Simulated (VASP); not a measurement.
# K2NaAsF6 (I4/m) in VASP: further runs

The runs below take K2NaAsF6 through single point, with PBEsol.

Everything below comes from runs of VASP 6.6.1. Logs are shortened: lines on timing, memory, paths and dates and some standing lists are left out, and cuts for length are marked.

## 1. The cell of the first run

It takes space group I4/m (No. 87, tetragonal). The conventional cell has a = 6.036 Å, b = 6.036 Å, c = 8.537 Å, α = 90.00°, β = 90.00°, γ = 90.00°. K (site symmetry -4) has 12 F at 2.83 to 3.23 Å and 4 Na at 3.70 Å and 4 As at 3.70 Å within 3.7 Å. Within 2.9 Å of Na (site symmetry 4/m) lie 6 F at 2.22 to 2.26 Å. As (site symmetry 4/m) has 6 F at 2.04 to 2.05 Å within 2.7 Å. F (site symmetry 4) has 1 As at 2.04 Å and 1 Na at 2.22 Å within 2.7 Å. F (site symmetry m) has 1 As at 2.05 Å and 1 Na at 2.26 Å within 2.7 Å.

## 2. Single point, PBEsol

INCAR reads:

```
PREC = Accurate
ENCUT = 520
EDIFF = 1E-7
ISMEAR = 0
SIGMA = 0.05
LREAL = False
LASPH = True
NELM = 100
ALGO = Normal
ISIF = 2
LWAVE = False
LCHARG = True
GGA = PS
LELF = True
LVHAR = True
NBANDS = 47
```

KPOINTS reads:

```
regular mesh
0
Gamma
  6 6 6
```

POSCAR reads:

```
K2NaAsF6
1.0
    0.0000000000      4.2682902665      4.2682902665
    4.2682902665      0.0000000000      4.2682902665
    4.2682902665      4.2682902665      0.0000000000
K Na As F
2 1 1 6
Direct
    0.2499999844      0.2499999844      0.2499999844
    0.7500000703      0.7499998360      0.7500000703
    0.4999999688      0.4999999688      0.4999999688
    0.0000000000      0.0000000000      0.0000000000
    0.2395537642      0.2395537642      0.7604461734
    0.2045324815      0.7954674561      0.7289916584
    0.7604462905      0.7604462905      0.2395536470
    0.2710083963      0.7289915413      0.2045325987
    0.7289916584      0.2710082791      0.7954674561
    0.7954673389      0.2045325987      0.2710083963
```

Potentials or basis: VASP PAW PBE potentials, release 64 (K_sv, Na_pv, As, F).

Run with:

```sh
$ cat potpaw_PBE.64/K_sv/POTCAR potpaw_PBE.64/Na_pv/POTCAR potpaw_PBE.64/As/POTCAR potpaw_PBE.64/F/POTCAR > POTCAR
$ mpirun -np 1 vasp_std > vasp.out
```

OUTCAR:

```text
PREC = Accurate
   ENCUT = 520
   EDIFF = 1E-7
   ISMEAR = 0
   LREAL = False
   LASPH = True
   NELM = 100
   ISIF = 2
   GGA = PS

 ion  position               nearest neighbor table
   1  0.250  0.250  0.250-   8 2.83   9 2.83   6 2.83  10 2.83
   2  0.750  0.750  0.750-   6 2.83   9 2.83   8 2.83  10 2.83
   3  0.500  0.500  0.500-   5 2.22   7 2.22   8 2.26  10 2.26   9 2.26   6 2.26
   4  0.000  0.000  0.000-   7 2.04   5 2.04   9 2.05   6 2.05  10 2.05   8 2.05
   5  0.240  0.240  0.760-   4 2.04   3 2.22
   6  0.205  0.795  0.729-   4 2.05   3 2.26   2 2.83   1 2.83
   7  0.760  0.760  0.240-   4 2.04   3 2.22
   8  0.271  0.729  0.205-   4 2.05   3 2.26   1 2.83   2 2.83
   9  0.729  0.271  0.795-   4 2.05   3 2.26   2 2.83   1 2.83
  10  0.795  0.205  0.271-   4 2.05   3 2.26   1 2.83   2 2.83

  LATTYP: Found a face centered cubic cell.
 ALAT       =     8.5365805330

  Lattice vectors:

 A1 = (   0.0000000000,   4.2682902665,   4.2682902665)
 A2 = (   4.2682902665,   0.0000000000,   4.2682902665)
 A3 = (   4.2682902665,   4.2682902665,   0.0000000000)

Analysis of symmetry for initial positions (statically):
=====================================================================
 Subroutine PRICEL returns:
 Original cell was already a primitive cell.

 Routine SETGRP: Setting up the symmetry group for a
 face centered cubic supercell.

 Subroutine GETGRP returns: Found  8 space group operations
 (whereof  8 operations were pure point group operations)
 out of a pool of 48 trial point group operations.

The static configuration has the point symmetry C_4h.

Analysis of symmetry for dynamics (positions and initial velocities):
=====================================================================
 Subroutine PRICEL returns:
 Original cell was already a primitive cell.

 Routine SETGRP: Setting up the symmetry group for a
 face centered cubic supercell.

 Subroutine GETGRP returns: Found  8 space group operations
 (whereof  8 operations were pure point group operations)
 out of a pool of 48 trial point group operations.

The dynamic configuration has the point symmetry C_4h.

 Subroutine INISYM returns: Found  8 space group operations
 (whereof  8 operations are pure point group operations),
 and found     1 'primitive' translations

[... 117 lines left out ...]
   ISYM   =      2    0-nonsym 1-usesym 2-fastsym
   POTIM  = 0.5000    time-step for ionic-motion
   TEBEG  =    0.0;   TEEND  =   0.0 temperature during run
   PSTRESS=    0.0 pullay stress
   NELECT =      72.0000    total number of electrons
   NUPDOWN=      -1.0000    fix difference up-down
   EMIN   =  10.00;   EMAX   =-10.00  energy-range for DOS
   EFERMI =   0.00;   METHOD = LEGACY
   ISMEAR =     0;   SIGMA  =   0.05  broadening in eV -4-tet -1-fermi 0-gaus
   EFERMI_NEDOS =   21; number of points for ismear=-14 and -15
   IALGO  =     38    algorithm
   IMIX   =      4    mixing-type and parameters
     AMIX     =   0.40;   BMIX     =  1.00
     AMIX_MAG =   1.60;   BMIX_MAG =  1.00
  volume/ion in A,a.u.               =      15.55       104.95
  Fermi-wavevector in a.u.,A,eV,Ry     =   1.266451  2.393245 21.822358  1.603898
  Thomas-Fermi vector in A             =   2.399651
   LORBIT       =      0    0 simple, 1 ext, 2 COOP (PROOUT), +10 PAW based schemes
   GGA     = PS    functional components
   LHFCALC =     F    Hartree Fock is set to
   AEXX    =    0.0000 exact exchange contribution
   IVDW    =     0    specifies the selected vdW correction
   LEPSILON=     F    determine dielectric tensor
   LRPA    =     F    only Hartree local field effects (RPA)
 non-spin polarized calculation
 Gauss-broadening in eV      SIGMA  =   0.05
  energy-cutoff  :      520.00
  volume of cell :      155.52
 maximum number of plane-waves:      4279
 NGX is ok and might be reduce to    48
   NGX = 23   NGY = 23   NGZ = 23

 number of electron      71.9999996 magnetization

 Free energy of the ion-electron system (eV)
  ---------------------------------------------------
  ext. energy  EPLUGINS =         0.00000000
  ---------------------------------------------------
  free energy    TOTEN  =       -45.84114295 eV

  energy without entropy =      -45.84114295  energy(sigma->0) =      -45.84114295

 E-fermi :   0.2479     XC(G=0):  -9.0724

 val. band max:       -0.0476306465   @ k =  -0.3333   0.5000   0.1667
 cond. band min:       4.4360476623   @ k =   0.5000   0.0000   0.0000
 fundamental gap:      4.4836783088
 Fermi energy:         0.2479366879

 k-point     1 :       0.0000    0.0000    0.0000
  band No.  band energies     occupation
      1     -28.2284      2.00000
      2     -28.2050      2.00000
      3     -22.3757      2.00000
      4     -22.0219      2.00000
      5     -21.9733      2.00000
      6     -21.9733      2.00000
[... 1189 lines left out ...]
     46       9.3719      0.00000
     47       9.5365      0.00000

 [... further k-points ...]

------------------------ aborting loop because EDIFF is reached ----------------------------------------

  FORCE on cell =-STRESS in cart. coord.  units (eV):
  Direction    XX          YY          ZZ          XY          YZ          ZX
  --------------------------------------------------------------------------------------
  -------------------------------------------------------------------------------------
  Total       -0.3919169     -0.3919169      0.0408337      0.0000000      0.0000000      0.0000000
  in kB       -4.0375023     -4.0375023      0.4206660      0.0000004      0.0000000      0.0000000
  external PRESSURE =      -2.5514462 kB  Pullay stress =       0.0000000 kB

 VOLUME and BASIS-vectors are now :
 -----------------------------------------------------------------------------
  energy-cutoff  :      520.00
  volume of cell :      155.52
      direct lattice vectors                 reciprocal lattice vectors
     0.000000000  4.268290267  4.268290267    -0.117142923  0.117142923  0.117142923
     4.268290267  0.000000000  4.268290267     0.117142923 -0.117142923  0.117142923
     4.268290267  4.268290267  0.000000000     0.117142923  0.117142923 -0.117142923

 POSITION                                       TOTAL-FORCE (eV/Angst)
 -----------------------------------------------------------------------------------
      2.13415      2.13415      2.13415         0.000000     -0.000000     -0.000000
      6.40243      6.40244      6.40243         0.000000     -0.000000      0.000000
      4.26829      4.26829      4.26829         0.000000     -0.000000     -0.000000
      0.00000      0.00000      0.00000         0.000000     -0.000000     -0.000000
      4.26829      4.26829      2.04497         0.000000     -0.000000     -0.013517
      6.50683      3.98455      4.26829        -0.017235     -0.061040     -0.000000
      4.26829      4.26829      6.49161         0.000000     -0.000000      0.013517
      3.98455      2.02975      4.26829        -0.061040      0.017235     -0.000000
      4.55203      6.50683      4.26829         0.061040     -0.017235     -0.000000
      2.02975      4.55203      4.26829         0.017235      0.061040     -0.000000
 -----------------------------------------------------------------------------------
    total drift:                                0.001609      0.001008      0.001602

  FREE ENERGIE OF THE ION-ELECTRON SYSTEM (eV)
  ---------------------------------------------------
  free  energy   TOTEN  =       -45.8411429534 eV

  energy  without entropy=      -45.8411429534  energy(sigma->0) =      -45.84114295
```

OSZICAR:

```text
N       E                     dE             d eps       ncg     rms          rms(c)
DAV:   1     0.703665973342E+03    0.70367E+03   -0.37710E+04  3384   0.156E+03
DAV:   2     0.222465471162E+02   -0.68142E+03   -0.65303E+03  3750   0.429E+02
DAV:   3    -0.464414992596E+02   -0.68688E+02   -0.68179E+02  3805   0.142E+02
DAV:   4    -0.502893346159E+02   -0.38478E+01   -0.38344E+01  5288   0.263E+01
DAV:   5    -0.503678702766E+02   -0.78536E-01   -0.78462E-01  4955   0.358E+00    0.128E+01
DAV:   6    -0.459108353389E+02    0.44570E+01   -0.15748E+01  4531   0.206E+01    0.618E+00
DAV:   7    -0.458655839788E+02    0.45251E-01   -0.10305E+00  4224   0.470E+00    0.435E+00
DAV:   8    -0.458435351455E+02    0.22049E-01   -0.24486E-01  4332   0.303E+00    0.608E-01
DAV:   9    -0.458402426441E+02    0.32925E-02   -0.44338E-02  4712   0.120E+00    0.265E-01
DAV:  10    -0.458408275050E+02   -0.58486E-03   -0.38041E-03  4692   0.330E-01    0.121E-01
DAV:  11    -0.458411062891E+02   -0.27878E-03   -0.71510E-04  4400   0.156E-01    0.575E-02
DAV:  12    -0.458411429239E+02   -0.36635E-04   -0.54091E-05  4873   0.461E-02    0.192E-02
DAV:  13    -0.458411429365E+02   -0.12582E-07   -0.10397E-05  4424   0.183E-02    0.699E-03
DAV:  14    -0.458411430251E+02   -0.88602E-07   -0.10952E-06  4425   0.522E-03    0.232E-03
DAV:  15    -0.458411429534E+02    0.71734E-07   -0.43140E-08  3120   0.158E-03
   1 F= -.45841143E+02 E0= -.45841143E+02  d E =-.365601E-18
```

Wall time 8.2 min (1 thread of Oxide Virtual Turin-like, shared host); peak memory 0.43 GiB.

Results:

| Item | Value |
| --- | --- |
| Free energy | -45.8411 eV |
| Pressure | -0.3 GPa |
| Largest force | 0.063 eV/Å |
| Band gap on the k mesh | 4.48 eV (least direct gap 4.58 eV) |

Forces on the atoms (eV/Å):
```
K    0.000  0.000  0.000
K    0.000  0.000  0.000
Na   0.000  0.000  0.000
As   0.000  0.000  0.000
F    0.000  0.000 -0.014
F   -0.017 -0.061  0.000
F    0.000  0.000  0.014
F   -0.061  0.017  0.000
F    0.061 -0.017  0.000
F    0.017  0.061  0.000
```

Stress tensor (GPa, compression positive):
```
-0.40  0.00  0.00
 0.00 -0.40  0.00
 0.00  0.00  0.04
```

Caveat: the PAW data sets were made with another functional, which shifts forces and pressure a little. A k mesh can miss the band edges.

## 3. Single point, PBEsol

INCAR reads:

```
SYSTEM = K2NaAsF6
  PREC = Accurate
  ENCUT = 520
  EDIFF = 1E-7
  ISMEAR = 0
  SIGMA = 0.05
  LREAL = .False.
  LASPH = .True.
  NELM = 80
  ALGO = Normal
  ISIF = 2
  LWAVE = .False.
  LCHARG = .False.
  GGA = PS
  NBANDS = 47
```

KPOINTS reads:

```
regular mesh
0
Gamma
  6 6 6
  0 0 0
```

POSCAR reads:

```
K2NaAsF6
1.0
    0.0000000000      4.2682902665      4.2682902665
    4.2682902665      0.0000000000      4.2682902665
    4.2682902665      4.2682902665      0.0000000000
K Na As F
2 1 1 6
Direct
    0.2499999844      0.2499999844      0.2499999844
    0.7499999532      0.7499999532      0.7499999532
    0.4999999688      0.4999999688      0.4999999688
    0.0000000000      0.0000000000      0.0000000000
    0.2392132297      0.2392132297      0.7607867079
    0.1861265168      0.8138734208      0.7143848730
    0.7607868250      0.7607868250      0.2392131126
    0.2856151817      0.7143847559      0.1861266339
    0.7143847559      0.2856151817      0.8138735379
    0.8138734208      0.1861265168      0.2856152988
```

Potentials or basis: VASP PAW PBE potentials, release 64 (K_sv, Na_pv, As, F).

Run with:

```sh
$ cat potpaw_PBE.64/K_sv/POTCAR potpaw_PBE.64/Na_pv/POTCAR potpaw_PBE.64/As/POTCAR potpaw_PBE.64/F/POTCAR > POTCAR
$ mpirun -np 1 vasp_std > vasp.out
```

It took 8.3 min on 1 thread of Oxide Virtual Turin-like, shared host; peak memory 0.42 GiB.

Results (log left out):

- Free energy: -45.8608 eV
- Pressure: -0.3 GPa
- Largest force: 0.014 eV/Å
- Band gap on the k mesh: 4.50 eV (least direct gap 4.60 eV)

Forces on the atoms (eV/Å):
```
K    0.000  0.000  0.000
K    0.000  0.000  0.000
Na   0.000  0.000  0.000
As   0.000  0.000  0.000
F    0.000  0.000  0.013
F   -0.014  0.001  0.000
F    0.000  0.000 -0.013
F    0.001  0.014  0.000
F   -0.001 -0.014  0.000
F    0.014 -0.001  0.000
```

Stress tensor (GPa, compression positive):
```
-0.71  0.00  0.00
 0.00 -0.71  0.00
 0.00  0.00  0.44
```

Levels at points of the mesh, in eV from the valence-band top:
| k point | band 33 | band 34 | band 35 | band 36 | band 37 | band 38 | band 39 | band 40 |
| --- | --- | --- | --- | --- | --- | --- | --- | --- |
| (0.00, 0.00, 0.00) | -2.62 | -2.47 | -2.47 | -0.66 | 4.94 | 4.94 | 4.98 | 5.41 |
| (0.50, 0.00, 0.00) | -2.67 | -2.62 | -2.54 | -0.09 | 4.50 | 5.31 | 5.40 | 7.21 |
| (0.50, 0.50, 0.00) | -2.76 | -2.76 | -2.50 | 0.00 | 5.17 | 5.29 | 5.29 | 7.60 |
| (0.00, 0.50, 0.50) | -2.85 | -2.67 | -2.46 | -0.07 | 5.08 | 5.21 | 5.31 | 7.63 |

Caveat: the PAW data sets were made with another functional, which shifts forces and pressure a little.
